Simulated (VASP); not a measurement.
# MnBr2 (P-3m1) in VASP: notebook

MnBr2 is run at these levels: r2SCAN+U; tasks: single point.

Program: VASP 6.6.1. These are calculated values, not measurements. Logs are shortened: lines on timing, memory, paths and dates and some standing lists are left out, and cuts for length are marked.

### Step 1. The cell of the first run

Symmetry: P-3m1, No. 164, trigonal system. The conventional cell has a = 3.820 Å, b = 3.820 Å, c = 6.190 Å, α = 90.00°, β = 90.00°, γ = 120.00°. Within 3.6 Å of Mn (site symmetry -3m) lie 6 Br at 2.69 Å. Within 3.6 Å of Br (site symmetry 3m) lie 3 Mn at 2.69 Å.

### Step 2. Single point, r2SCAN+U, collinear spin, ferromagnetic start

POSCAR reads:

```
MnBr2
1.0
    3.8200000000      0.0000000000      0.0000000000
   -1.9100000000      3.3082170425      0.0000000000
    0.0000000000      0.0000000000      6.1900000000
Mn Br
1 2
Direct
    0.0000000000      0.0000000000      0.0000000000
    0.3333333333      0.6666666667      0.2500000000
    0.6666666667      0.3333333333      0.7500000000
```

INCAR.step1 reads:

```
SYSTEM = MnBr2
PREC     = Accurate       ! precision mode
ENCUT    = 660            ! plane-wave cutoff, eV
ISMEAR   = -1             ! smearing method
SIGMA    = 0.03           ! smearing width, eV
LREAL    = .FALSE.        ! projectors in reciprocal space
LASPH    = .TRUE.         ! aspherical terms in the spheres
NELM     = 200            ! most SCF steps
ISPIN    = 2              ! spin polarisation
MAGMOM   = 4 0 0          ! initial moments
LMAXMIX  = 4              ! l up to which the mixer works
LDAU     = .TRUE.         ! DFT+U
LDAUTYPE = 2            
LDAUL    = 2 -1           ! shell
LDAUU    = 2 0            ! U, eV
LDAUJ    = 0 0          
NBANDS   = 26             ! bands
GGA      = PE             ! functional
ALGO     = Normal         ! electronic algorithm
EDIFF    = 1E-5           ! SCF threshold, eV
LWAVE    = .TRUE.         ! write WAVECAR
LCHARG   = .FALSE.        ! write CHGCAR
GGA_COMPAT= .FALSE.
```

INCAR.step2 reads:

```
SYSTEM = MnBr2
PREC     = Accurate       ! precision mode
ENCUT    = 660            ! plane-wave cutoff, eV
EDIFF    = 1E-6           ! SCF threshold, eV
ISMEAR   = -1             ! smearing method
SIGMA    = 0.03           ! smearing width, eV
LREAL    = .FALSE.        ! projectors in reciprocal space
LASPH    = .TRUE.         ! aspherical terms in the spheres
NELM     = 200            ! most SCF steps
ALGO     = Normal         ! electronic algorithm
ISIF     = 2              ! what is computed and relaxed
LWAVE    = .FALSE.        ! write WAVECAR
LCHARG   = .TRUE.         ! write CHGCAR
ISPIN    = 2              ! spin polarisation
MAGMOM   = 4 0 0          ! initial moments
LORBIT   = 11             ! projections on sites
LMAXMIX  = 4              ! l up to which the mixer works
LDAU     = .TRUE.         ! DFT+U
LDAUTYPE = 2            
LDAUL    = 2 -1           ! shell
LDAUU    = 2 0            ! U, eV
LDAUJ    = 0 0          
LDAUPRINT= 1            
METAGGA  = R2SCAN         ! meta-GGA
LMIXTAU  = .TRUE.       
LELF     = .TRUE.         ! ELF
LVHAR    = .TRUE.       
NBANDS   = 26             ! bands
ISTART   = 1            
GGA_COMPAT= .FALSE.
```

KPOINTS reads:

```
Automatic mesh
0
G
  8 8 4
  0 0 0
```

Potentials or basis: VASP PAW PBE potentials, release 64 (Mn_sv, Br).

On the command line:

```
cat potpaw_PBE.64/Mn_sv/POTCAR potpaw_PBE.64/Br/POTCAR > POTCAR
cp INCAR.step1 INCAR
mpirun -np 1 vasp_std > vasp.out
cp INCAR.step2 INCAR
mpirun -np 1 vasp_std > vasp.out
```

OUTCAR:

```text
SYSTEM = MnBr2
   PREC = Accurate
   ENCUT = 660
   EDIFF = 1E-6
   ISMEAR = -1
   LREAL = .FALSE.
   LASPH = .TRUE.
   NELM = 200
   ISIF = 2
   ISPIN = 2
   LORBIT = 11
   METAGGA = R2SCAN
   ISTART = 1

 ion  position               nearest neighbor table
   1  0.000  0.000  0.000-   2 2.69   3 2.69   3 2.69   2 2.69   3 2.69   2 2.69
   2  0.333  0.667  0.250-   1 2.69   1 2.69   1 2.69
   3  0.667  0.333  0.750-   1 2.69   1 2.69   1 2.69

  LATTYP: Found a hexagonal cell.
 ALAT       =     3.8200000000
 C/A-ratio  =     1.6204188482

  Lattice vectors:

 A1 = (   3.8200000000,   0.0000000000,   0.0000000000)
 A2 = (  -1.9100000000,   3.3082170425,   0.0000000000)
 A3 = (   0.0000000000,   0.0000000000,   6.1900000000)

Analysis of symmetry for initial positions (statically):
=====================================================================
 Subroutine PRICEL returns:
 Original cell was already a primitive cell.

 Routine SETGRP: Setting up the symmetry group for a
 hexagonal supercell.

 Subroutine GETGRP returns: Found 12 space group operations
 (whereof 12 operations were pure point group operations)
 out of a pool of 24 trial point group operations.

The static configuration has the point symmetry D_3d.

Analysis of symmetry for dynamics (positions and initial velocities):
=====================================================================
 Subroutine PRICEL returns:
 Original cell was already a primitive cell.

 Routine SETGRP: Setting up the symmetry group for a
 hexagonal supercell.

 Subroutine GETGRP returns: Found 12 space group operations
 (whereof 12 operations were pure point group operations)
 out of a pool of 24 trial point group operations.

The dynamic configuration has the point symmetry D_3d.

Analysis of structural, dynamic, and magnetic symmetry:
=====================================================================
 Subroutine PRICEL returns:
 Original cell was already a primitive cell.

 Routine SETGRP: Setting up the symmetry group for a
 hexagonal supercell.

 Subroutine GETGRP returns: Found 12 space group operations
 (whereof 12 operations were pure point group operations)
 out of a pool of 24 trial point group operations.

The overall configuration has the point symmetry D_3d.

 Subroutine INISYM returns: Found 12 space group operations
 (whereof 12 operations are pure point group operations),
 and found     1 'primitive' translations

----------------------------------------------------------------------------------------

                                     Primitive cell

  volume of cell :      78.2254

  direct lattice vectors                    reciprocal lattice vectors
     3.820000000  0.000000000  0.000000000     0.261780105  0.151138814  0.000000000
    -1.910000000  3.308217042  0.000000000     0.000000000  0.302277628  0.000000000
     0.000000000  0.000000000  6.190000000     0.000000000  0.000000000  0.161550889

  length of vectors
     3.820000000  3.820000000  6.190000000     0.302277628  0.302277628  0.161550889

  position of ions in fractional coordinates (direct lattice)
     0.000000000  0.000000000  0.000000000
     0.333333333  0.666666667  0.250000000
     0.666666667  0.333333333  0.750000000

  ion indices of the primitive-cell ions
   primitive index   ion index
                 1           1
                 2           2
                 3           3

[... 62 lines left out ...]
   PREC   = accura    normal or accurate (medium, high low for compatibility)
   ISTART =      1    job   : 0-new  1-cont  2-samecut
   ICHARG =      0    charge: 1-file 2-atom 10-const
   ISPIN  =      2    spin polarized calculation?
   LNONCOLLINEAR =      F non collinear calculations
   LSORBIT =      F    spin-orbit coupling
   LASPH  =      T    aspherical Exc in radial PAW
   ENCUT  =  660.0 eV  48.51 Ry    6.96 a.u.   8.00  8.00 12.97*2*pi/ulx,y,z
   NELM   =    200;   NELMIN=  2; NELMDL=  0     # of ELM steps
   EDIFF  = 0.1E-05   stopping-criterion for ELM
   LREAL  =      F    real-space projection
[... 7 lines left out ...]
   TEBEG  =    0.0;   TEEND  =   0.0 temperature during run
   PSTRESS=    0.0 pullay stress
   NELECT =      29.0000    total number of electrons
   NUPDOWN=      -1.0000    fix difference up-down
   EMIN   =  10.00;   EMAX   =-10.00  energy-range for DOS
   EFERMI =   0.00;   METHOD = LEGACY
   ISMEAR =    -1;   SIGMA  =   0.03  broadening in eV -4-tet -1-fermi 0-gaus
   EFERMI_NEDOS =   21; number of points for ismear=-14 and -15
   IALGO  =     38    algorithm
   IMIX   =      4    mixing-type and parameters
     AMIX     =   0.40;   BMIX     =  1.00
     AMIX_MAG =   1.60;   BMIX_MAG =  1.00
  volume/ion in A,a.u.               =      26.08       175.96
  Fermi-wavevector in a.u.,A,eV,Ry     =   1.176047  2.222407 18.818048  1.383087
  Thomas-Fermi vector in A             =   2.312418
   LORBIT       =     11    0 simple, 1 ext, 2 COOP (PROOUT), +10 PAW based schemes
 LDA+U is selected, type is set to LDAUTYPE =  2
   angular momentum for each species LDAUL =     2   -1
   U (eV)           for each species LDAUU =   2.0  0.0
   J (eV)           for each species LDAUJ =   0.0  0.0
   METAGGA = R2SCAN    functional components
   LHFCALC =     F    Hartree Fock is set to
   AEXX    =    0.0000 exact exchange contribution
   IVDW    =     0    specifies the selected vdW correction
   LEPSILON=     F    determine dielectric tensor
   LRPA    =     F    only Hartree local field effects (RPA)
 spin polarized calculation
  energy-cutoff  :      660.00
  volume of cell :       78.23
 maximum number of plane-waves:      3034
   NGX = 17   NGY = 17   NGZ = 25

atom =   1  type =  1  l = 2

 onsite density matrix

spin component  1

  0.9114 -0.0000  0.0000 -0.0104  0.0000
 -0.0000  0.9195 -0.0000 -0.0000 -0.0104
  0.0000 -0.0000  0.9055 -0.0000  0.0000
 -0.0104 -0.0000 -0.0000  0.9195 -0.0000
  0.0000 -0.0104  0.0000 -0.0000  0.9114

spin component  2

  0.0252  0.0000  0.0000 -0.0226  0.0000
  0.0000  0.0398 -0.0000 -0.0000 -0.0226
  0.0000 -0.0000  0.0086  0.0000  0.0000
 -0.0226 -0.0000  0.0000  0.0398  0.0000
  0.0000 -0.0226  0.0000  0.0000  0.0252

 occupancies and eigenvectors

  o =  0.0086  v =  0.0000  0.0000  0.0000  0.0000  0.0000 -0.0000 -0.0000  1.0000 -0.0000 -0.0000      0.0000  0.0000  0.0000  0.0000  0.0000  0.0000  0.0000  0.0000  0.0000  0.0000
  o =  0.0087  v =  0.0000  0.0000  0.0000  0.0000  0.0000 -0.8088  0.0000 -0.0000 -0.5881  0.0000      0.0000  0.0000  0.0000  0.0000  0.0000  0.0000  0.0000  0.0000  0.0000  0.0000
  o =  0.0087  v =  0.0000  0.0000  0.0000  0.0000  0.0000  0.0000  0.5881  0.0000  0.0000  0.8088      0.0000  0.0000  0.0000  0.0000  0.0000  0.0000  0.0000  0.0000  0.0000  0.0000
  o =  0.0563  v =  0.0000  0.0000  0.0000  0.0000  0.0000 -0.5881  0.0000  0.0000  0.8088 -0.0000      0.0000  0.0000  0.0000  0.0000  0.0000  0.0000  0.0000  0.0000  0.0000  0.0000
  o =  0.0563  v =  0.0000  0.0000  0.0000  0.0000  0.0000 -0.0000 -0.8088  0.0000  0.0000  0.5881      0.0000  0.0000  0.0000  0.0000  0.0000  0.0000  0.0000  0.0000  0.0000  0.0000
  o =  0.9043  v = -0.8243  0.0000  0.0000 -0.5661  0.0000  0.0000  0.0000  0.0000  0.0000  0.0000      0.0000  0.0000  0.0000  0.0000  0.0000  0.0000  0.0000  0.0000  0.0000  0.0000
  o =  0.9043  v =  0.0000  0.5661 -0.0000 -0.0000  0.8243  0.0000  0.0000  0.0000  0.0000  0.0000      0.0000  0.0000  0.0000  0.0000  0.0000  0.0000  0.0000  0.0000  0.0000  0.0000
  o =  0.9055  v =  0.0000  0.0000  1.0000  0.0000  0.0000  0.0000  0.0000  0.0000  0.0000  0.0000      0.0000  0.0000  0.0000  0.0000  0.0000  0.0000  0.0000  0.0000  0.0000  0.0000
  o =  0.9266  v =  0.5661  0.0000  0.0000 -0.8243  0.0000  0.0000  0.0000  0.0000  0.0000  0.0000      0.0000  0.0000  0.0000  0.0000  0.0000  0.0000  0.0000  0.0000  0.0000  0.0000
  o =  0.9266  v =  0.0000  0.8243 -0.0000 -0.0000 -0.5661  0.0000  0.0000  0.0000  0.0000  0.0000      0.0000  0.0000  0.0000  0.0000  0.0000  0.0000  0.0000  0.0000  0.0000  0.0000

 number of electron      29.0000002 magnetization       5.0000001

 Free energy of the ion-electron system (eV)
  ---------------------------------------------------
  ext. energy  EPLUGINS =         0.00000000
  ---------------------------------------------------
  free energy    TOTEN  =       -44.52571679 eV

  energy without entropy =      -44.52571679  energy(sigma->0) =      -44.52571679

 E-fermi :   2.5775     XC(G=0):  -9.4229

 val. band max:        1.9738611082   @ k =   0.0000   0.0000   0.5000
 cond. band min:       5.3441141329   @ k =   0.5000   0.0000   0.0000
 fundamental gap:      3.3702530247
 Fermi energy:         2.5775388849

 spin component 1

 k-point     1 :       0.0000    0.0000    0.0000
  band No.  band energies     occupation
      1     -82.4095      1.00000
      2     -49.9118      1.00000
      3     -49.9118      1.00000
      4     -49.9071      1.00000
      5     -13.2857      1.00000
      6     -12.5679      1.00000
[... 1385 lines left out ...]
     25      15.1783      0.00000
     26      16.1567      0.00000

 [... further k-points ...]

------------------------ aborting loop because EDIFF is reached ----------------------------------------

  FORCE on cell =-STRESS in cart. coord.  units (eV):
  Direction    XX          YY          ZZ          XY          YZ          ZX
  --------------------------------------------------------------------------------------
  -------------------------------------------------------------------------------------
  Total        0.5829211      0.5829211      0.2376838     -0.0000000      0.0000000      0.0000000
  in kB       11.9391202     11.9391202      4.8681298     -0.0000000      0.0000000      0.0000000
  external PRESSURE =       9.5821234 kB  Pullay stress =       0.0000000 kB

 VOLUME and BASIS-vectors are now :
 -----------------------------------------------------------------------------
  energy-cutoff  :      660.00
  volume of cell :       78.23
      direct lattice vectors                 reciprocal lattice vectors
     3.820000000  0.000000000  0.000000000     0.261780105  0.151138814  0.000000000
    -1.910000000  3.308217042  0.000000000     0.000000000  0.302277628  0.000000000
     0.000000000  0.000000000  6.190000000     0.000000000  0.000000000  0.161550889

 POSITION                                       TOTAL-FORCE (eV/Angst)
 -----------------------------------------------------------------------------------
      0.00000      0.00000      0.00000        -0.000000      0.000000      0.000000
     -0.00000      2.20548      1.54750        -0.000000      0.000000     -0.159368
      1.91000      1.10274      4.64250         0.000000     -0.000000      0.159368
 -----------------------------------------------------------------------------------
    total drift:                               -0.000000     -0.000000      0.000000

  FREE ENERGIE OF THE ION-ELECTRON SYSTEM (eV)
  ---------------------------------------------------
  free  energy   TOTEN  =       -44.5257167902 eV

  energy  without entropy=      -44.5257167902  energy(sigma->0) =      -44.52571679

 total charge

# of ion       s       p       d       tot
------------------------------------------
    1        2.107   6.011   4.686  12.804
    2        1.607   3.311   0.017   4.936
    3        1.607   3.311   0.017   4.936
--------------------------------------------------
tot          5.322  12.633   4.720  22.675

 magnetization (x)

# of ion       s       p       d       tot
------------------------------------------
    1        0.027   0.014   4.413   4.454
    2        0.008   0.055   0.005   0.067
    3        0.008   0.055   0.005   0.067
--------------------------------------------------
tot          0.044   0.123   4.422   4.589
```

Run time: 9.2 min. Hardware: 1 thread of Intel Xeon Platinum 8488C (Sapphire Rapids), shared host; peak memory 0.38 GiB.

Results:

```
Free energy                                           : -44.5257 eV
Pressure                                              : 1.0 GPa
Largest force                                         : 0.159 eV/Å
Band gap on the k mesh                                : 3.37 eV (least direct gap 3.49 eV)
Net moment                                            : 5.00 μB per cell
Site moments                                          : Mn +4.45; Br +0.07 μB
Valence electrons inside the program's atomic spheres : Mn 12.80; Br 4.94
```

Forces in eV/Å, atoms in the order of the input:
```
Mn   0.000  0.000  0.000
Br   0.000  0.000 -0.159
Br   0.000  0.000  0.159
```

Stress tensor (GPa, compression positive):
```
1.19 0.00 0.00
0.00 1.19 0.00
0.00 0.00 0.49
```

Levels at points of the mesh, in eV from the valence-band top:
Spin up:
```
           k point  band 14  band 15  band 16  band 17  band 18  band 19  band 20  band 21
(0.00, 0.00, 0.00)    -1.00    -0.86    -0.14    -0.14     3.87     5.71     8.87     8.87
(0.50, 0.00, 0.00)    -2.58    -2.23    -0.53    -0.12     5.06     6.39     7.47     8.83
(0.00, 0.00, 0.50)    -1.13    -1.13     0.00     0.00     5.28     5.76     8.67     8.67
(0.50, 0.00, 0.50)    -2.00    -1.91    -0.40    -0.39     4.73     6.02     7.89     8.44
```
Spin down:
| k point | band 8 | band 9 | band 10 | band 11 | band 12 | band 13 | band 14 | band 15 | band 16 | band 17 |
| --- | --- | --- | --- | --- | --- | --- | --- | --- | --- | --- |
| (0.00, 0.00, 0.00) | -1.76 | -1.76 | -0.89 | -0.89 | -0.75 | 4.02 | 4.02 | 4.09 | 4.82 | 4.82 |
| (0.50, 0.00, 0.00) | -3.42 | -2.62 | -2.08 | -1.99 | -1.69 | 3.37 | 4.65 | 4.68 | 5.14 | 5.19 |
| (0.00, 0.00, 0.50) | -2.28 | -1.66 | -1.66 | -1.02 | -1.02 | 4.00 | 4.00 | 4.06 | 4.94 | 4.94 |
| (0.50, 0.00, 0.50) | -3.94 | -1.93 | -1.92 | -1.85 | -1.77 | 3.44 | 4.63 | 4.70 | 5.01 | 5.28 |

Eigenvalues of the final occupation matrices:
```tsv
site	spin	trace	eigenvalues
site 1 d	1	4.57	0.90 0.90 0.91 0.93 0.93
site 1 d	2	0.14	0.01 0.01 0.01 0.06 0.06
```

Caveat: the PAW data sets were made with another functional, which shifts forces and pressure a little.

(Continued in part 2 of 2.)
